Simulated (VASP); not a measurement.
# A VASP study of VSe2 (r2SCAN): structure first, properties next, part 3 of 6

How well does r2SCAN reproduce what experiment finds for VSe2? The cell is relaxed first, and properties follow on it. The start is a cell from a database of measured crystal structures.

VASP 6.6.1, plane waves and PAW; the level of theory is named at each step.

Still holding for the runs below: The cell holds one magnetic atom, so no antiferromagnetic order fits into it.

So far, moment of the cell, from the last line of the log (μB): step 2 (full relaxation (r2SCAN)) 1.06.

The database entry behind the starting cell differs from later determinations by our own check (c about 0.5 % long), so it need not match the best structure at ambient conditions.

## 5. Band structure (r2SCAN)

This step: r2SCAN, spin-polarised from a ferromagnetic start; plane waves and PAW (V_sv, Se) (VASP 6.6.1).

The mesh alone shows little of the dispersion and can miss band extrema, so KPOINTS_OPT adds a path through the symmetry points after the self-consistent cycle.

The input, INCAR:

```
SYSTEM = VSe2
PREC = Accurate
ENCUT = 400
EDIFF = 1E-06
NELM = 100
ISMEAR = 0
SIGMA = 0.05
LREAL = .FALSE.
ALGO = Normal
METAGGA = R2SCAN
LASPH = .TRUE.
NBANDS = 27
ISPIN = 2
MAGMOM = 1.33 -0.149 -0.149
LMAXMIX = 4
LORBIT = 11
LWAVE = .FALSE.
LCHARG = .FALSE.
KPAR = 2
```

The input, POSCAR:

```
VSe2
1.0
    3.4177643845      0.0000000000      0.0000000000
   -1.7088821922      2.9598707811      0.0000000000
    0.0000000000      0.0000000000      6.3109671920
V Se
1 2
Direct
    0.0000000000      0.0000000000      0.0000000000
    0.3333333333      0.6666666667      0.2425331786
    0.6666666667      0.3333333333      0.7574668214
```

The input, KPOINTS:

```
Automatic mesh
0
Gamma
8 8 4
0 0 0
```

The input, KPOINTS_OPT:

```
Line mode
16
Line-mode
Reciprocal
  0.00000000   0.00000000   0.00000000 GAMMA
  0.50000000   0.00000000   0.00000000 M

  0.50000000   0.00000000   0.00000000 M
  0.33333333   0.33333333   0.00000000 K

  0.33333333   0.33333333   0.00000000 K
  0.00000000   0.00000000   0.00000000 GAMMA

  0.00000000   0.00000000   0.00000000 GAMMA
  0.00000000   0.00000000   0.50000000 A

  0.00000000   0.00000000   0.50000000 A
  0.50000000   0.00000000   0.50000000 L

  0.50000000   0.00000000   0.50000000 L
  0.33333333   0.33333333   0.50000000 H

  0.33333333   0.33333333   0.50000000 H
  0.00000000   0.00000000   0.50000000 A

  0.50000000   0.00000000   0.50000000 L
  0.50000000   0.00000000   0.00000000 M

  0.33333333   0.33333333   0.00000000 K
  0.33333333   0.33333333   0.50000000 H
```

Potentials, in the order of the species: V_sv and Se (PBE family, release 64).

The run is started by

```bash
> mpirun -np 2 vasp_std
```

Output:

```text
[... set-up lines as in an earlier step ...]
 entering main loop
       N       E                     dE             d eps       ncg     rms          rms(c)
DAV:   1     0.140464472612E+03    0.14046E+03   -0.10233E+04  3932   0.730E+02
DAV:   2    -0.450736053786E+02   -0.18554E+03   -0.17789E+03  4159   0.235E+02
DAV:   3    -0.535458041424E+02   -0.84722E+01   -0.83969E+01  4592   0.516E+01
DAV:   4    -0.536068936643E+02   -0.61090E-01   -0.61060E-01  4294   0.476E+00
DAV:   5    -0.536072291557E+02   -0.33549E-03   -0.33549E-03  4438   0.388E-01    0.221E+01
DAV:   6    -0.506433957251E+02    0.29638E+01   -0.58666E+01  3985   0.434E+01    0.261E+01
DAV:   7    -0.461298469485E+02    0.45135E+01   -0.86080E+01  4271   0.410E+01    0.906E+00
DAV:   8    -0.452448937344E+02    0.88495E+00   -0.25216E+00  3849   0.710E+00    0.354E+00
DAV:   9    -0.452347136233E+02    0.10180E-01   -0.48748E-01  4247   0.341E+00    0.154E+00
DAV:  10    -0.452812991554E+02   -0.46586E-01   -0.23907E-01  4049   0.195E+00    0.124E+00
DAV:  11    -0.452778543749E+02    0.34448E-02   -0.84875E-02  4085   0.154E+00    0.430E-01
DAV:  12    -0.452794869145E+02   -0.16325E-02   -0.67247E-03  4122   0.410E-01    0.311E-01
DAV:  13    -0.452794450424E+02    0.41872E-04   -0.37466E-03  4265   0.278E-01    0.186E-01
DAV:  14    -0.452795399325E+02   -0.94890E-04   -0.20190E-03  4232   0.248E-01    0.762E-02
DAV:  15    -0.452796640673E+02   -0.12413E-03   -0.32600E-04  3942   0.904E-02    0.419E-02
DAV:  16    -0.452796630881E+02    0.97916E-06   -0.15157E-04  4204   0.594E-02    0.192E-02
DAV:  17    -0.452796617642E+02    0.13239E-05   -0.67500E-06  4274   0.163E-02    0.117E-02
DAV:  18    -0.452796558471E+02    0.59171E-05   -0.19324E-05  3933   0.146E-02    0.756E-03
DAV:  19    -0.452796560746E+02   -0.22748E-06   -0.79479E-06  3255   0.952E-03
   1 F= -.45279656E+02 E0= -.45279117E+02  d E =-.107734E-02  mag=     1.0626
 Start KPOINTS_OPT (optional k-point list driver)
k-point batch [1-35\144]
       N       E                     dE             ncg
DAV:   1    -0.594161833252E+04   -0.27539E+05     4060
DAV:   2    -0.121363338255E+05   -0.61947E+04     4222
DAV:   3    -0.123984322991E+05   -0.26210E+03     4557
DAV:   4    -0.124003363712E+05   -0.19041E+01     4244
DAV:   5    -0.124003482533E+05   -0.11882E-01     4321
DAV:   6    -0.124003484063E+05   -0.15298E-03     4422
DAV:   7    -0.124003484089E+05   -0.25578E-05     3521
DAV:   8    -0.124003484090E+05   -0.14238E-06     2871
[...]
k-point batch [141-144\144]
       N       E                     dE             ncg
DAV:   1     0.225492981096E+05   -0.41635E+04      472
DAV:   2     0.219002066421E+05   -0.64909E+03      483
DAV:   3     0.218707480652E+05   -0.29459E+02      509
DAV:   4     0.218705383209E+05   -0.20974E+00      490
DAV:   5     0.218705370525E+05   -0.12684E-02      483
DAV:   6     0.218705370365E+05   -0.16048E-04      514
DAV:   7     0.218705370362E+05   -0.26636E-06      380
```

Wall time 2.3 min (2 MPI ranks of Intel Xeon 6975P-C (Granite Rapids), shared host); peak memory 0.52 GiB.

Parts of OUTCAR (step 5):

```text
   k-points           NKPTS =     35   k-points in BZ     NKDIM =     35   number of bands    NBANDS=     27

   NELECT =      25.0000    total number of electrons

 E-fermi :   4.5562

 spin component 1
 k-point     1 :       0.0000    0.0000    0.0000
  band No.  band energies     occupation
    ...
      9       1.8191      1.00000
     10       3.6474      1.00000
     11       3.6475      1.00000
     12       3.9689      1.00000
     13       4.0790      1.00000
     14       5.3196      0.00000
     15       5.3196      0.00000
     16       7.7686      0.00000
     17       7.7686      0.00000
     18      11.0489      0.00000
    ...

 k-point     2 :       0.1250   -0.0000    0.0000
  band No.  band energies     occupation
    ...
      9       1.8824      1.00000
     10       3.0271      1.00000
     11       3.3834      1.00000
     12       3.8385      1.00000
     13       4.1865      1.00000
     14       4.9369      0.00000
     15       5.3589      0.00000
     16       7.1413      0.00000
     17       7.6373      0.00000
     18      11.7699      0.00000
    ...

  Total        0.0181119      0.0181119     -0.0205430      0.0000000      0.0000000      0.0000000
  in kB        0.4545310      0.4545310     -0.5155407      0.0000000      0.0000000      0.0000000
  external PRESSURE =       0.1311738 kB  Pullay stress =       0.0000000 kB

 POSITION                                       TOTAL-FORCE (eV/Angst)
 -----------------------------------------------------------------------------------
      0.00000      0.00000      0.00000         0.000000      0.000000      0.000000
     -0.00000      1.97325      1.53062         0.000000      0.000000     -0.007601
      1.70888      0.98662      4.78035        -0.000000      0.000000      0.007601
 -----------------------------------------------------------------------------------
    total drift:                               -0.000000     -0.000000      0.000000

  FREE ENERGIE OF THE ION-ELECTRON SYSTEM (eV)
  ---------------------------------------------------
  free  energy   TOTEN  =       -45.2796560746 eV

  energy  without entropy=      -45.2785787364  energy(sigma->0) =      -45.27911741

 magnetization (x)
# of ion       s       p       d       tot
------------------------------------------
    1        0.023   0.010   1.297   1.329
    2       -0.002  -0.154   0.007  -0.148
    3       -0.002  -0.154   0.007  -0.148
--------------------------------------------------
tot          0.020  -0.298   1.311   1.033

[... 8 parts as in an earlier step ...]

[... 13 further parts left out ...]
```

Spin-orbit coupling is off here; it would split degenerate levels.

Numbers from this step:

```
SCF cycles                                        : 19
bands                                             : 27
pressure                                          : 0.01312 GPa
moment of the cell, from the last line of the log : 1.063 μB
```

Spin up. The electronic bands at the labelled points (eV, zero at the Fermi level; # counts the bands kept):

| point | #4 | #5 | #6 | #7 | #8 | #9 | #10 | #11 |
| --- | --- | --- | --- | --- | --- | --- | --- | --- |
| Γ | -0.91 | -0.91 | -0.59 | -0.48 | 0.76 | 0.76 | 3.21 | 3.21 |
| 0.53 of the way | -2.63 | -1.51 | -1.25 | -0.85 | 0.36 | 0.54 | 2.54 | 3.00 |
| M | -2.87 | -2.83 | -1.29 | -1.03 | -0.02 | 0.47 | 2.68 | 3.08 |
| 0.53 of the way | -3.18 | -2.88 | -2.67 | -0.15 | 0.15 | 0.40 | 2.07 | 2.50 |
| K | -3.01 | -2.94 | -2.94 | -0.01 | 0.33 | 0.33 | 1.98 | 1.98 |
| 0.47 of the way | -2.74 | -2.50 | -1.35 | -0.63 | 0.39 | 0.63 | 1.96 | 3.02 |
| Γ | -0.91 | -0.91 | -0.59 | -0.48 | 0.76 | 0.76 | 3.21 | 3.21 |
| 0.47 of the way | -1.64 | -0.91 | -0.91 | -0.09 | 0.71 | 0.71 | 3.29 | 3.29 |
| A | -2.72 | -0.91 | -0.91 | 0.01 | 0.65 | 0.65 | 3.38 | 3.38 |
| 0.47 of the way | -2.63 | -1.74 | -1.46 | -0.76 | 0.72 | 0.77 | 1.90 | 2.86 |
| L | -2.95 | -1.75 | -1.29 | -1.08 | -0.02 | 0.47 | 2.74 | 3.23 |
| 0.53 of the way | -3.23 | -2.66 | -2.16 | -0.39 | 0.10 | 0.32 | 2.25 | 3.13 |
| H | -3.44 | -2.66 | -2.66 | -0.01 | 0.06 | 0.06 | 2.66 | 2.66 |
| 0.53 of the way | -2.49 | -2.36 | -1.55 | -0.56 | 0.37 | 0.82 | 2.22 | 2.24 |
| A | -2.72 | -0.91 | -0.91 | 0.01 | 0.65 | 0.65 | 3.38 | 3.38 |
| jump to L | -2.95 | -1.75 | -1.29 | -1.08 | -0.02 | 0.47 | 2.74 | 3.23 |
| 0.47 of the way | -2.91 | -2.26 | -1.17 | -1.11 | -0.02 | 0.47 | 2.89 | 2.98 |
| M | -2.87 | -2.83 | -1.29 | -1.03 | -0.02 | 0.47 | 2.68 | 3.08 |
| jump to K | -3.01 | -2.94 | -2.94 | -0.01 | 0.33 | 0.33 | 1.98 | 1.98 |
| 0.47 of the way | -3.19 | -2.81 | -2.81 | -0.01 | 0.20 | 0.20 | 2.27 | 2.27 |
| H | -3.44 | -2.66 | -2.66 | -0.01 | 0.06 | 0.06 | 2.66 | 2.66 |

Of the projections kept (V, Se), the largest for each band there; the rest of the weight can lie on other orbitals:

| point | #4 | #5 | #6 | #7 | #8 | #9 | #10 | #11 |
| --- | --- | --- | --- | --- | --- | --- | --- | --- |
| Γ | V 0.97 | V 0.97 | V 0.92 | Se 0.96 | Se 0.97 | Se 0.97 | Se 0.53 | Se 0.53 |
| M | V 0.61 | Se 0.91 | Se 0.92 | V 0.83 | V 0.99 | V 0.96 | V 0.78 | V 0.57 |
| K | Se 0.88 | Se 0.63 | Se 0.63 | V 0.96 | V 0.86 | V 0.86 | V 0.81 | V 0.81 |
| Γ | V 0.97 | V 0.97 | V 0.92 | Se 0.96 | Se 0.97 | Se 0.97 | Se 0.53 | Se 0.53 |
| A | V 0.67 | V 0.97 | V 0.97 | V 0.84 | Se 0.97 | Se 0.97 | Se 0.53 | Se 0.53 |
| L | V 0.59 | Se 0.91 | V 0.89 | Se 0.91 | V 0.99 | V 0.96 | V 0.60 | V 0.73 |

Spin down. The electronic bands at the labelled points (eV, zero at the Fermi level; # counts the bands kept):

| point | #3 | #4 | #5 | #6 | #7 | #8 | #9 | #10 |
| --- | --- | --- | --- | --- | --- | --- | --- | --- |
| Γ | -2.37 | -0.61 | 0.47 | 0.47 | 1.03 | 1.03 | 1.08 | 3.52 |
| 0.53 of the way | -3.34 | -2.36 | -1.18 | -1.04 | 0.75 | 1.91 | 1.98 | 3.12 |
| M | -3.00 | -2.88 | -2.51 | -1.48 | 0.50 | 1.88 | 2.39 | 3.36 |
| 0.53 of the way | -3.17 | -3.08 | -2.77 | -2.61 | 1.35 | 1.89 | 2.26 | 2.89 |
| K | -4.44 | -3.10 | -2.81 | -2.81 | 1.80 | 2.10 | 2.10 | 2.69 |
| 0.47 of the way | -3.72 | -2.58 | -2.15 | -1.22 | 1.15 | 1.85 | 2.17 | 2.56 |
| Γ | -2.37 | -0.61 | 0.47 | 0.47 | 1.03 | 1.03 | 1.08 | 3.52 |
| 0.47 of the way | -2.36 | -1.58 | 0.42 | 0.42 | 1.03 | 1.03 | 1.44 | 3.59 |
| A | -2.35 | -2.35 | 0.36 | 0.36 | 1.03 | 1.03 | 1.66 | 3.69 |
| 0.47 of the way | -2.74 | -2.36 | -1.75 | -0.87 | 0.88 | 1.96 | 2.12 | 2.65 |
| L | -3.07 | -2.63 | -1.82 | -1.26 | 0.29 | 1.87 | 2.34 | 3.38 |
| 0.53 of the way | -3.24 | -3.08 | -2.51 | -2.13 | 1.08 | 1.95 | 2.17 | 2.89 |
| H | -4.42 | -3.53 | -2.50 | -2.50 | 1.80 | 1.83 | 1.83 | 3.27 |
| 0.53 of the way | -3.03 | -2.28 | -1.90 | -1.57 | 1.32 | 1.51 | 2.33 | 2.77 |
| A | -2.35 | -2.35 | 0.36 | 0.36 | 1.03 | 1.03 | 1.66 | 3.69 |
| jump to L | -3.07 | -2.63 | -1.82 | -1.26 | 0.29 | 1.87 | 2.34 | 3.38 |
| 0.47 of the way | -3.12 | -2.58 | -2.22 | -1.36 | 0.40 | 1.87 | 2.37 | 3.51 |
| M | -3.00 | -2.88 | -2.51 | -1.48 | 0.50 | 1.88 | 2.39 | 3.36 |
| jump to K | -4.44 | -3.10 | -2.81 | -2.81 | 1.80 | 2.10 | 2.10 | 2.69 |
| 0.47 of the way | -4.54 | -3.27 | -2.67 | -2.67 | 1.80 | 1.95 | 1.95 | 2.96 |
| H | -4.42 | -3.53 | -2.50 | -2.50 | 1.80 | 1.83 | 1.83 | 3.27 |

Of the projections kept (V, Se), the largest for each band there; the rest of the weight can lie on other orbitals:

| point | #3 | #4 | #5 | #6 | #7 | #8 | #9 | #10 |
| --- | --- | --- | --- | --- | --- | --- | --- | --- |
| Γ | V 0.56 | Se 0.97 | Se 0.97 | Se 0.97 | V 0.97 | V 0.97 | V 0.92 | V 0.56 |
| M | Se 0.60 | Se 0.92 | Se 0.52 | Se 0.93 | V 0.86 | V 0.99 | V 0.97 | V 0.82 |
| K | Se 0.74 | Se 0.90 | Se 0.71 | Se 0.71 | V 0.97 | V 0.89 | V 0.89 | V 0.85 |
| Γ | V 0.56 | Se 0.97 | Se 0.97 | Se 0.97 | V 0.97 | V 0.97 | V 0.92 | V 0.56 |
| A | V 0.56 | V 0.56 | Se 0.97 | Se 0.97 | V 0.97 | V 0.97 | V 0.86 | V 0.55 |
| L | Se 0.61 | Se 0.54 | Se 0.92 | Se 0.92 | V 0.90 | V 0.99 | V 0.97 | V 0.71 |

There is no gap at this level.

## 6. Total and projected DOS (r2SCAN)

Here the states are counted by energy and projected on the atoms. The mesh is finer than in the run before.

Changes to INCAR since step 5:

```diff
@@ -5,3 +5,3 @@
 NELM = 100
-ISMEAR = 0
+ISMEAR = -5
 SIGMA = 0.05
@@ -19 +19,2 @@
 KPAR = 2
+NEDOS = 2001
```

POSCAR is that of step 5.

The input, KPOINTS:

```
Automatic mesh
0
Gamma
11 11 5
0 0 0
```

The run is started by

```bash
> mpirun -np 2 vasp_std
```

Output:

```text
[... set-up lines as in an earlier step ...]
 entering main loop
       N       E                     dE             d eps       ncg     rms          rms(c)
DAV:   1     0.142507368049E+03    0.14251E+03   -0.10139E+04  7632   0.729E+02
DAV:   2    -0.450691206109E+02   -0.18758E+03   -0.17993E+03  8057   0.237E+02
DAV:   3    -0.535350807088E+02   -0.84660E+01   -0.83938E+01  9038   0.516E+01
DAV:   4    -0.535958000308E+02   -0.60719E-01   -0.60708E-01  8401   0.474E+00
DAV:   5    -0.535961351514E+02   -0.33512E-03   -0.33520E-03  8523   0.389E-01    0.221E+01
DAV:   6    -0.506384998775E+02    0.29576E+01   -0.59056E+01  7756   0.434E+01    0.262E+01
DAV:   7    -0.461290630799E+02    0.45094E+01   -0.87795E+01  8241   0.412E+01    0.906E+00
DAV:   8    -0.452648770847E+02    0.86419E+00   -0.25046E+00  7512   0.704E+00    0.373E+00
DAV:   9    -0.452450417065E+02    0.19835E-01   -0.58130E-01  8213   0.360E+00    0.138E+00
DAV:  10    -0.452834177460E+02   -0.38376E-01   -0.19533E-01  7839   0.177E+00    0.126E+00
DAV:  11    -0.452746518802E+02    0.87659E-02   -0.84969E-02  7967   0.150E+00    0.424E-01
DAV:  12    -0.452759526647E+02   -0.13008E-02   -0.54217E-03  8056   0.400E-01    0.267E-01
DAV:  13    -0.452757625473E+02    0.19012E-03   -0.30495E-03  8056   0.257E-01    0.139E-01
DAV:  14    -0.452757332481E+02    0.29299E-04   -0.43108E-04  8208   0.104E-01    0.686E-02
DAV:  15    -0.452757384778E+02   -0.52296E-05   -0.13571E-04  8294   0.491E-02    0.462E-02
DAV:  16    -0.452757647872E+02   -0.26309E-04   -0.55152E-05  7780   0.482E-02    0.159E-02
DAV:  17    -0.452757763549E+02   -0.11568E-04   -0.22207E-05  7800   0.159E-02    0.118E-02
DAV:  18    -0.452757792555E+02   -0.29007E-05   -0.13424E-05  7217   0.117E-02    0.836E-03
DAV:  19    -0.452757811376E+02   -0.18820E-05   -0.14265E-05  7310   0.124E-02    0.478E-03
DAV:  20    -0.452757805071E+02    0.63047E-06   -0.83819E-06  5528   0.938E-03
   1 F= -.45275781E+02 E0= -.45275781E+02  d E =0.000000E+00  mag=     1.0477
 -----------------------------------------------------------------------------
|                                                                             |
|           W    W    AA    RRRRR   N    N  II  N    N   GGGG   !!!           |
|           W    W   A  A   R    R  NN   N  II  NN   N  G    G  !!!           |
|           W    W  A    A  R    R  N N  N  II  N N  N  G       !!!           |
|           W WW W  AAAAAA  RRRRR   N  N N  II  N  N N  G  GGG   !            |
|           WW  WW  A    A  R   R   N   NN  II  N   NN  G    G                |
|           W    W  A    A  R    R  N    N  II  N    N   GGGG   !!!           |
|                                                                             |
|     Tetrahedron method does not include variations of the Fermi             |
|     occupations, so forces and stress will be inaccurate. We suggest        |
|     using a different smearing scheme ISMEAR = 1 or 2 for metals in         |
|     relaxations.                                                            |
|                                                                             |
 -----------------------------------------------------------------------------
```

It took 2 min on 2 MPI ranks; peak memory 0.53 GiB.

OUTCAR, selected parts (step 6):

```text
   k-points           NKPTS =     68   k-points in BZ     NKDIM =     68   number of bands    NBANDS=     27

   NELECT =      25.0000    total number of electrons

 E-fermi :   4.5777

 spin component 1
 k-point     1 :       0.0000    0.0000    0.0000
  band No.  band energies     occupation
    ...
      9       1.8143      1.00000
     10       3.6577      1.00000
     11       3.6578      1.00000
     12       3.9572      1.00000
     13       4.0790      1.00000
     14       5.3218      0.00000
     15       5.3218      0.00000
     16       7.7658      0.00000
     17       7.7658      0.00000
     18      11.0487      0.00000
    ...

 k-point     2 :       0.0909    0.0000    0.0000
  band No.  band energies     occupation
    ...
      9       1.8507      1.00000
     10       3.3545      1.00000
     11       3.5019      1.00000
     12       3.8805      1.00000
     13       4.1776      1.00000
     14       5.0471      0.00000
     15       5.3575      0.00000
     16       7.3486      0.00000
     17       7.6850      0.00000
     18      11.4853      0.00000
    ...

  Total        0.0108185      0.0108185     -0.0357636      0.0000000      0.0000000      0.0000000
  in kB        0.2714980      0.2714980     -0.8975147      0.0000000      0.0000000      0.0000000
  external PRESSURE =      -0.1181729 kB  Pullay stress =       0.0000000 kB

 POSITION                                       TOTAL-FORCE (eV/Angst)
 -----------------------------------------------------------------------------------
      0.00000      0.00000      0.00000        -0.000000      0.000000     -0.000000
     -0.00000      1.97325      1.53062         0.000000     -0.000000     -0.010073
      1.70888      0.98662      4.78035        -0.000000      0.000000      0.010073
 -----------------------------------------------------------------------------------
    total drift:                               -0.000000     -0.000000      0.000000

  FREE ENERGIE OF THE ION-ELECTRON SYSTEM (eV)
  ---------------------------------------------------
  free  energy   TOTEN  =       -45.2757805071 eV

  energy  without entropy=      -45.2757805071  energy(sigma->0) =      -45.27578051

 magnetization (x)
# of ion       s       p       d       tot
------------------------------------------
    1        0.023   0.010   1.284   1.316
    2       -0.002  -0.154   0.007  -0.149
    3       -0.002  -0.154   0.007  -0.149
--------------------------------------------------
tot          0.019  -0.299   1.298   1.019

[... 6 parts as in an earlier step ...]

[... 15 further parts left out ...]
```

With tetrahedra the forces and stress of a metal are not exact derivatives of the energy.

Numbers from this step:

- SCF cycles: 20
- irreducible k-points: 68
- Fermi energy: 4.578 eV
- pressure: -0.01182 GPa
- moment of the cell, from the last line of the log: 1.048 μB
- DOS at the Fermi level: 1.083 states/eV/cell

The density of states has structure finer than the step of the table below, so its rows give means over 1 eV, whole bins alone (the curve runs from -12.0 to 7.99 eV). Peaks (eV: height): total up -2.8: 4.18, -0.6: 2.35, 0.4: 3.85, 2.9: 2.75; total down -5.0: 2.29, -2.4: 4.63, 1.8: 12.0, 2.2: 3.86; V d up -2.8: 1.32, -0.6: 1.59, 0.4: 2.82, 2.9: 1.45; V d down -2.4: 1.54, 1.8: 10.1, 2.2: 3.12, 3.5: 1.39; Se p up -4.8: 0.813, -3.2: 0.817, -2.8: 1.48, 0.7: 1.01.

States under -12.0 eV and over 8.0 eV are left out; flat bands give spikes narrower than the energy grid, so sums over such rows miss the true count of states. The density of states by energy, zero at the Fermi level; means over each step; 7 of 10 lines; values in states/eV/cell:

| energy (eV) | total up | total down | V d up | V d down | Se p up | Se p down | V p up |
| --- | --- | --- | --- | --- | --- | --- | --- |
| -7 | 0 | 0 | 0 | 0 | 0 | 0 | 0 |
| -6 | 0.188 | 0.113 | 0.0189 | 0.00661 | 0.0621 | 0.0417 | 6.1e-4 |
| -5 | 1.28 | 1.29 | 0.137 | 0.0808 | 0.445 | 0.491 | 0.0267 |
| -4 | 0.862 | 0.761 | 0.158 | 0.0801 | 0.295 | 0.296 | 0.0183 |
| -3 | 2.02 | 1.73 | 0.636 | 0.340 | 0.689 | 0.707 | 0.0263 |
| -2 | 1.27 | 1.54 | 0.309 | 0.253 | 0.476 | 0.696 | 0.0322 |
| -1 | 1.10 | 0.569 | 0.596 | 0.0618 | 0.225 | 0.289 | 0.0143 |
| 0 | 1.74 | 0.142 | 1.26 | 0.0407 | 0.216 | 0.0571 | 0.0129 |
| 1 | 0.634 | 0.977 | 0.301 | 0.687 | 0.204 | 0.0721 | 0.00946 |
| 2 | 0.816 | 2.25 | 0.452 | 1.79 | 0.154 | 0.157 | 0.00300 |
| 3 | 1.20 | 1.64 | 0.621 | 1.01 | 0.319 | 0.292 | 0.00290 |
| 4 | 0 | 0.354 | 0 | 0.225 | 0 | 0.0658 | 0 |
| 5 | 0.00217 | 0 | 4.4e-5 | 0 | 6.4e-5 | 0 | 8.4e-5 |
| 6 | 0.319 | 0.166 | 0.0109 | 0.00808 | 0.0172 | 0.00716 | 0.0111 |
| 7 | 0.758 | 0.702 | 0.0278 | 0.0334 | 0.0472 | 0.0366 | 0.0345 |

The finer mesh and the other smearing move the Fermi level by +0.02 eV from the 8×8×4 run, a small shift, which tests the Fermi level alone. Of the states within 0.3 eV of the Fermi level, the largest shares in the PAW spheres are V d 72 % and Se p 13 %. The rest lies in smaller channels or between the spheres.

(Continued in part 4 of 6.)

[Lines on the potential files, build, host, timing and source positions are cut from VASP's logs without a mark.]

[Logs are printed without paths, hosts, clocks, repeated set-up lines and the standing remarks that a program may print on its own settings, such as how far it seeks lower states.]

[Hosts, paths, dates, database ids (printed as entryN), source tags and the programs' standing remarks are cut or masked in the printed files.]

[A measured line is paired with the nearest computed mode of its activity, which favours agreement.]

[In band tables of VASP the shares of atoms and orbitals are scaled to a sum of 1 inside the atoms' spheres.]
